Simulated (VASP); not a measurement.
# C62N (a cell with a defect) in VASP: single point with HSE06

Aim: the single point of C62N (a cell with a defect) with HSE06.

Program: VASP 6.6.1. These are calculated values, not measurements. Logs are shortened: lines on timing, memory, paths and dates and some standing lists are left out, and cuts for length are marked.

## 1. The cell of the first run

The cell holds a defect, 63 atoms: a = 7.143 Å, b = 7.143 Å, c = 7.143 Å, α = 90.00°, β = 90.00°, γ = 90.00°.

## 2. Single point, HSE06, collinear spin

POSCAR reads:

```
C62N
1.0
    7.1431635100      0.0000000000      0.0000000000
    0.0000000000      7.1431635100      0.0000000000
    0.0000000000      0.0000000000      7.1431635100
C N
62 1
Direct
   -0.0019438750     -0.0019771220      0.2498690670
   -0.0019484860      0.2492544440     -0.0013558710
    0.2492739840     -0.0019745960     -0.0013583400
    0.1247844620      0.1247582090      0.3690503810
    0.1247763480      0.3684498840      0.1253621180
    0.3684730650      0.1247450550      0.1253612370
   -0.0000499100     -0.0000572960      0.7493422430
    0.0017925940      0.2510080260      0.4978061570
    0.2510147920      0.0017624640      0.4977953770
    0.2503233650      0.2503056850      0.7490432330
    0.1245892640      0.1245711470      0.8737755360
    0.1271477330      0.3762585050      0.6232048220
    0.3762646560      0.1271205390      0.6231890900
    0.3747127170      0.3746841930      0.8752056500
    0.0017967040      0.4971829770      0.2516130080
   -0.0000507090      0.7487210410      0.0005543150
    0.2510150830      0.4971831630      0.0023795220
    0.2503201970      0.7484257470      0.2509208120
    0.1271438790      0.6225884130      0.3768658670
    0.1245885720      0.8731584330      0.1251803220
    0.3762579130      0.6225765060      0.1277416720
    0.3747087880      0.8745880060      0.3753019680
   -0.0008833990      0.4992196240      0.7510967630
   -0.0008793230      0.7504935340      0.4998238320
    0.2417956120      0.5103630210      0.5109810080
    0.2506878500      0.7510243780      0.7516370240
    0.1250196700      0.6236686750      0.8762673420
    0.1250173750      0.8756536890      0.6242889470
    0.3733402190      0.6242492300      0.6248641830
    0.3746640640      0.8746983520      0.8753077280
    0.4972101630      0.0017534430      0.2516087070
    0.4972040300      0.2509883820      0.0023711940
    0.7487428020     -0.0000646820      0.0005492930
    0.7484547040      0.2502985210      0.2509171080
    0.6226032830      0.1271145390      0.3768550780
    0.6226003960      0.3762371090      0.1277350770
    0.8731918380      0.1245628920      0.1251804430
    0.8746161880      0.3746884960      0.3753008240
    0.4992217740     -0.0009054950      0.7510869600
    0.5103716730      0.2417768370      0.5109569900
    0.7504949410     -0.0009052660      0.4998195250
    0.7510449940      0.2506663370      0.7516351930
    0.6236830860      0.1249933790      0.8762543380
    0.6242701320      0.3733111460      0.6248572580
    0.8756709830      0.1250068630      0.6242727630
    0.8747211210      0.3746450890      0.8753059470
    0.5103794870      0.5103494340      0.2423832000
    0.4992223640      0.7504749500     -0.0002890390
    0.7504981370      0.4992007150     -0.0002868690
    0.7510419570      0.7510135180      0.2512722040
    0.6242674980      0.6242386910      0.3739279940
    0.6236882260      0.8756428410      0.1256086340
    0.8756668620      0.6236577340      0.1256170050
    0.8747206510      0.8746913640      0.3752500620
    0.4994250260      0.4993975290      0.7498208000
    0.4994249820      0.7491986100      0.5000114910
    0.7492304740      0.4993971900      0.5000139200
    0.7495424860      0.7495286170      0.7501428400
    0.6244905200      0.6244713150      0.8751208810
    0.6244910400      0.8744934450      0.6250844020
    0.8745228430      0.6244870190      0.6250868270
    0.8745218890      0.8744979790      0.8751122320
    0.2370837280      0.2370346630      0.2376518220
```

INCAR.step1 reads:

```
SYSTEM = C62N
ALGO     = Normal         ! electronic algorithm
EDIFF    = 1E-5           ! SCF threshold, eV
ENCUT    = 520            ! plane-wave cutoff, eV
GGA      = PE             ! functional
ISIF     = 2              ! what is computed and relaxed
ISMEAR   = -1             ! smearing method
ISPIN    = 2              ! spin polarisation
LASPH    = .TRUE.         ! aspherical terms in the spheres
LCHARG   = .FALSE.        ! write CHGCAR
LORBIT   = 11             ! projections on sites
LREAL    = Auto         
LUSENCCL = .FALSE.      
LWAVE    = .TRUE.         ! write WAVECAR
MAGMOM   = 0 0 0 0 0 0 0 0.01 0.01 0.01 0 -0.01 -0.01 0 0.01 0 0.01 0.01 -0.01 0 -0.01 0 0.02 0.02 0.29 0.02 0 0 -0.01 0.01 0.01 0.01 0 0.01 -0.01 -0.01 0 0 0.02 0.29 0.02 0.02 0 -0.01 0 0.01 0.29 0.02 0.02 0.02 -0.01 0 0 0.01 0.01 0.01 0.01 0 0 0 0 0 0 ! initial moments
NBANDS   = 168            ! bands
NELECT   = 254.0        
NELM     = 150            ! most SCF steps
NUPDOWN  = 2.0            ! fixed moment
PREC     = Accurate       ! precision mode
SIGMA    = 0.01           ! smearing width, eV
```

INCAR.step2 reads:

```
SYSTEM = C62N
ALGO     = Normal         ! electronic algorithm
EDIFF    = 1E-7           ! SCF threshold, eV
ENCUT    = 520            ! plane-wave cutoff, eV
GGA      = PE             ! functional
HFSCREEN = 0.2079         ! screening, 1/A
ISIF     = 2              ! what is computed and relaxed
ISMEAR   = -1             ! smearing method
ISPIN    = 2              ! spin polarisation
ISTART   = 1            
LASPH    = .TRUE.         ! aspherical terms in the spheres
LCHARG   = .FALSE.        ! write CHGCAR
LHFCALC  = .TRUE.         ! exact exchange
LORBIT   = 11             ! projections on sites
LREAL    = Auto         
LUSENCCL = .FALSE.      
LWAVE    = .FALSE.        ! write WAVECAR
MAGMOM   = 0 0 0 0 0 0 0 0.01 0.01 0.01 0 -0.01 -0.01 0 0.01 0 0.01 0.01 -0.01 0 -0.01 0 0.02 0.02 0.29 0.02 0 0 -0.01 0.01 0.01 0.01 0 0.01 -0.01 -0.01 0 0 0.02 0.29 0.02 0.02 0 -0.01 0 0.01 0.29 0.02 0.02 0.02 -0.01 0 0 0.01 0.01 0.01 0.01 0 0 0 0 0 0 ! initial moments
NBANDS   = 168            ! bands
NELECT   = 254.0        
NELM     = 150            ! most SCF steps
NUPDOWN  = 2.0            ! fixed moment
PREC     = Accurate       ! precision mode
PRECFOCK = Fast         
SIGMA    = 0.01           ! smearing width, eV
```

KPOINTS reads:

```
k-points
0
G
  1 1 1
  0 0 0
```

Potentials or basis: VASP PAW PBE potentials, release 64 (C, N).

Started as:

```console
cat potpaw_PBE.64/C/POTCAR potpaw_PBE.64/N/POTCAR > POTCAR
cp INCAR.step1 INCAR
mpirun -np 1 vasp_gam > vasp.out
cp INCAR.step2 INCAR
mpirun -np 1 vasp_gam > vasp.out
```

OUTCAR:

```text
SYSTEM = C62N
   EDIFF = 1E-7
   ENCUT = 520
   GGA = PE
   HFSCREEN = 0.2079
   ISIF = 2
   ISMEAR = -1
   ISPIN = 2
   ISTART = 1
   LASPH = .TRUE.
   LHFCALC = .TRUE.
   LORBIT = 11
   LREAL = Auto
   NELECT = 254.0
   NELM = 150
   NUPDOWN = 2.0
   PREC = Accurate
   PRECFOCK = Fast

 ion  position               nearest neighbor table
   1  0.998  0.998  0.250-  54 1.53   4 1.54  20 1.55  37 1.55
   2  0.998  0.249  0.999-  46 1.53   5 1.54  37 1.55  11 1.55
   3  0.249  0.998  0.999-  30 1.53   6 1.54  20 1.55  11 1.55
   4  0.125  0.125  0.369-  63 1.47   1 1.54   9 1.56   8 1.56
   5  0.125  0.368  0.125-  63 1.47   2 1.54  17 1.56  15 1.56
   6  0.368  0.125  0.125-  63 1.47   3 1.54  32 1.56  31 1.56
[... 43 lines left out ...]
  50  0.751  0.751  0.251-  54 1.53  51 1.55  53 1.56  52 1.56
  51  0.624  0.624  0.374-  47 1.49  56 1.55  57 1.55  50 1.55
  52  0.624  0.876  0.126-  33 1.54  48 1.55  50 1.56  31 1.56
  53  0.876  0.624  0.126-  16 1.54  49 1.55  50 1.56  15 1.56
  54  0.875  0.875  0.375-  50 1.53   1 1.53  24 1.54  41 1.54
  55  0.499  0.499  0.750-  14 1.55  59 1.55  29 1.55  44 1.55
  56  0.499  0.749  0.500-  22 1.55  60 1.55  51 1.55  29 1.55
  57  0.749  0.499  0.500-  38 1.55  61 1.55  44 1.55  51 1.55
  58  0.750  0.750  0.750-  62 1.55  60 1.55  61 1.55  59 1.55
  59  0.624  0.624  0.875-  58 1.55  55 1.55  48 1.55  49 1.55
  60  0.624  0.874  0.625-  58 1.55  56 1.55  41 1.55  39 1.55
  61  0.875  0.624  0.625-  58 1.55  57 1.55  24 1.55  23 1.55
  62  0.875  0.874  0.875-  58 1.55   7 1.55  16 1.55  33 1.55
  63  0.237  0.237  0.238-   6 1.47   4 1.47   5 1.47

  LATTYP: Found a simple cubic cell.
 ALAT       =     7.1431635100

  Lattice vectors:

 A1 = (   7.1431635100,   0.0000000000,   0.0000000000)
 A2 = (   0.0000000000,   7.1431635100,   0.0000000000)
 A3 = (   0.0000000000,   0.0000000000,   7.1431635100)

Analysis of symmetry for initial positions (statically):
=====================================================================
 Subroutine PRICEL returns:
 Original cell was already a primitive cell.

 Routine SETGRP: Setting up the symmetry group for a
 simple cubic supercell.

 Subroutine GETGRP returns: Found  1 space group operations
 (whereof  1 operations were pure point group operations)
 out of a pool of 48 trial point group operations.

The static configuration has the point symmetry C_1 .

Analysis of symmetry for dynamics (positions and initial velocities):
=====================================================================
 Subroutine PRICEL returns:
 Original cell was already a primitive cell.

 Routine SETGRP: Setting up the symmetry group for a
 simple cubic supercell.

 Subroutine GETGRP returns: Found  1 space group operations
 (whereof  1 operations were pure point group operations)
 out of a pool of 48 trial point group operations.

The dynamic configuration has the point symmetry C_1 .

Analysis of structural, dynamic, and magnetic symmetry:
=====================================================================
 Subroutine PRICEL returns:
 Original cell was already a primitive cell.

 Routine SETGRP: Setting up the symmetry group for a
 simple cubic supercell.

 Subroutine GETGRP returns: Found  1 space group operations
[... 228 lines left out ...]
   PRECFOCK=fast      Normal, Fast or Accurate (Low or Medium for compatibility)
   ENCUT4O =  -1.0   cutoff for four orbital integrals eV
   NKREDX  =     1    reduce k-point grid by
   NKREDY  =     1    reduce k-point grid by
   NKREDZ  =     1    reduce k-point grid by
   AEXX    =    0.2500 exact exchange contribution
   HFSCREEN=    0.2079 screening length (either q_TF or 0.3 A-1)
   HFSCREENC=   0.2079 screening length for correlation (either q_TF or 0.3 A-1)
   ENCUTFOCK=  -1.0 apply spherical cutoff to Coloumb kernel
   IVDW    =     0    specifies the selected vdW correction
   LEPSILON=     F    determine dielectric tensor
   LRPA    =     F    only Hartree local field effects (RPA)
 spin polarized calculation
  energy-cutoff  :      520.00
  volume of cell :      364.48
 maximum number of plane-waves:      4898
 NGX is ok and might be reduce to    54
  NGX = 28; NGY = 28; NGZ = 28

 number of electron     253.9999997 magnetization       1.9999999

 Free energy of the ion-electron system (eV)
  ---------------------------------------------------
  ext. energy  EPLUGINS =         0.00000000
  ---------------------------------------------------
  free energy    TOTEN  =      -642.19828790 eV

  energy without entropy =     -642.19828790  energy(sigma->0) =     -642.19828790

 E-fermi :  10.4317     XC(G=0): -10.7401

 val. band max:       10.3694096186   @ k =   0.0000   0.0000   0.0000
 cond. band min:      13.0609269899   @ k =   0.0000   0.0000   0.0000
 fundamental gap:      2.6915173712
 Fermi energy:        10.6886424026

 spin component 1

 k-point     1 :       0.0000    0.0000    0.0000
  band No.  band energies     occupation
      1     -14.8142      1.00000
      2     -13.1163      1.00000
      3     -12.3265      1.00000
      4     -12.3264      1.00000
      5     -12.2201      1.00000
      6     -12.2201      1.00000
[... 131 lines left out ...]
    138      15.0018      0.00000
    139      15.0019      0.00000
 Fermi energy:        10.4316718801

 spin component 2

 k-point     1 :       0.0000    0.0000    0.0000
  band No.  band energies     occupation
      1     -14.7852      1.00000
      2     -13.0999      1.00000
      3     -12.3040      1.00000
      4     -12.3039      1.00000
      5     -12.1652      1.00000
      6     -12.1652      1.00000
[... 131 lines left out ...]
    138      15.0477      0.00000
    139      15.0479      0.00000
 [bands above 139 left out]

------------------------ aborting loop because EDIFF is reached ----------------------------------------

  FORCE on cell =-STRESS in cart. coord.  units (eV):
  Direction    XX          YY          ZZ          XY          YZ          ZX
  --------------------------------------------------------------------------------------
  -------------------------------------------------------------------------------------
  Total       -2.2212644     -2.2237891     -2.1857110      3.6798807      3.7089206      3.6928984
  in kB       -9.7642539     -9.7753522     -9.6079679     16.1760526     16.3037064     16.2332758
  external PRESSURE =      -9.7158580 kB  Pullay stress =       0.0000000 kB

 VOLUME and BASIS-vectors are now :
 -----------------------------------------------------------------------------
  energy-cutoff  :      520.00
  volume of cell :      364.48
      direct lattice vectors                 reciprocal lattice vectors
     7.143163510  0.000000000  0.000000000     0.139993995  0.000000000  0.000000000
     0.000000000  7.143163510  0.000000000     0.000000000  0.139993995  0.000000000
     0.000000000  0.000000000  7.143163510     0.000000000  0.000000000  0.139993995

 POSITION                                       TOTAL-FORCE (eV/Angst)
 -----------------------------------------------------------------------------------
      7.12928      7.12904      1.78486         0.016468      0.020179      0.001162
      7.12925      1.78047      7.13348         0.015270      0.004261      0.010347
      1.78060      7.12906      7.13346         0.004682      0.014344      0.010371
      0.89136      0.89117      2.63619         0.019104      0.019789     -0.023743
      0.89130      2.63190      0.89548         0.020722     -0.030640      0.021570
      2.63206      0.89107      0.89548        -0.028147      0.017720      0.019821
[... 55 lines left out ...]
      6.24685      6.24668      6.25107         0.011677      0.014358      0.011904
      1.69353      1.69318      1.69759        -0.163210     -0.156595     -0.158125
 -----------------------------------------------------------------------------------
    total drift:                                0.029609      0.036024     -0.021135

  FREE ENERGIE OF THE ION-ELECTRON SYSTEM (eV)
  ---------------------------------------------------
  free  energy   TOTEN  =      -642.1982878958 eV

  energy  without entropy=     -642.1982878958  energy(sigma->0) =     -642.19828790

 total charge

# of ion       s       p       d       tot
------------------------------------------
    1        0.833   1.763   0.000   2.596
    2        0.833   1.763   0.000   2.596
    3        0.833   1.763   0.000   2.596
    4        0.823   1.714   0.000   2.537
    5        0.823   1.714   0.000   2.537
    6        0.823   1.714   0.000   2.537
[... 55 lines left out ...]
   62        0.827   1.746   0.000   2.573
   63        1.206   2.728   0.000   3.934
--------------------------------------------------
tot         52.661 111.162   0.000 163.823

 magnetization (x)

# of ion       s       p       d       tot
------------------------------------------
    1        0.000   0.003   0.000   0.004
    2        0.000   0.003   0.000   0.004
    3        0.000   0.003   0.000   0.004
    4       -0.000  -0.000   0.000  -0.000
    5       -0.000  -0.000   0.000  -0.000
    6       -0.000  -0.000   0.000  -0.000
[... 55 lines left out ...]
   62       -0.000   0.001   0.000   0.001
   63       -0.002   0.005   0.000   0.003
--------------------------------------------------
tot          0.138   1.160   0.000   1.298
```

Wall time 10 min (1 × NVIDIA H100 80GB with 1 thread of AMD EPYC 7R13 (Zen 3), shared host); peak memory 1.4 GiB.

Results:

| Quantity | Value |
| --- | --- |
| Free energy | -642.1983 eV |
| Largest force | 0.276 eV/Å |
| Net moment | 2.00 μB per cell |
| Site moments | C +0.00, -0.00, +0.01, -0.01, +0.03, +0.35, +0.02, -0.02 (each value once); N +0.00 μB |
| Valence electrons inside the program's atomic spheres | C 2.60, 2.54, 2.58, 2.57, 2.59 (each value once); N 3.93 |

Forces in eV/Å, atoms in the order of the input:
```
C    0.016  0.020  0.001
C    0.015  0.004  0.010
C    0.005  0.014  0.010
C    0.019  0.020 -0.024
C    0.021 -0.031  0.022
C   -0.028  0.018  0.020
C   -0.008 -0.011 -0.001
C    0.017 -0.018 -0.012
C   -0.015  0.018 -0.009
C    0.007  0.006 -0.021
C   -0.011 -0.011  0.022
C   -0.095 -0.033  0.106
C   -0.032 -0.093  0.107
C   -0.001  0.000  0.016
C    0.015 -0.010 -0.014
C   -0.009 -0.003 -0.011
C   -0.013 -0.009  0.019
C    0.009 -0.032  0.011
C   -0.096  0.106 -0.032
C   -0.007  0.018 -0.008
C   -0.033  0.106 -0.096
C    0.003  0.014 -0.002
C    0.019 -0.030 -0.032
C    0.014 -0.032 -0.031
C    0.042 -0.024 -0.022
C    0.007 -0.035 -0.035
C    0.000  0.005  0.011
C    0.002  0.014  0.002
C    0.040  0.116  0.115
C    0.015  0.011  0.009
C   -0.012  0.020 -0.014
C   -0.008 -0.014  0.021
C   -0.002 -0.012 -0.011
C   -0.031  0.008  0.012
C    0.106 -0.095 -0.031
C    0.108 -0.035 -0.095
C    0.014 -0.006 -0.008
C    0.015  0.002 -0.001
C   -0.029  0.018 -0.031
C   -0.023  0.041 -0.019
C   -0.028  0.015 -0.032
C   -0.036  0.006 -0.037
C    0.008  0.002  0.012
C    0.116  0.042  0.116
C    0.013  0.000  0.007
C    0.011  0.015  0.010
C   -0.021 -0.020  0.044
C   -0.030 -0.030  0.015
C   -0.030 -0.031  0.014
C   -0.033 -0.033  0.013
C    0.117  0.116  0.046
C    0.006  0.014  0.000
C    0.014  0.008 -0.002
C    0.008  0.010  0.017
C   -0.006 -0.004 -0.038
C   -0.004 -0.039 -0.004
C   -0.040 -0.001 -0.005
C   -0.004 -0.006 -0.009
C    0.011  0.010  0.005
C    0.017  0.008  0.010
C    0.006  0.014  0.010
C    0.012  0.014  0.012
N   -0.163 -0.157 -0.158
```

Caveat: the k points lie up to 0.88 Å⁻¹ apart; the cell carries a net charge on a neutralising background, which shifts energy and pressure; the cell is charged against a uniform background, so pressure and absolute levels hang on convention; the PAW data sets were made with another functional, which shifts forces and pressure a little; the total moment is fixed, so each spin has its own Fermi level.
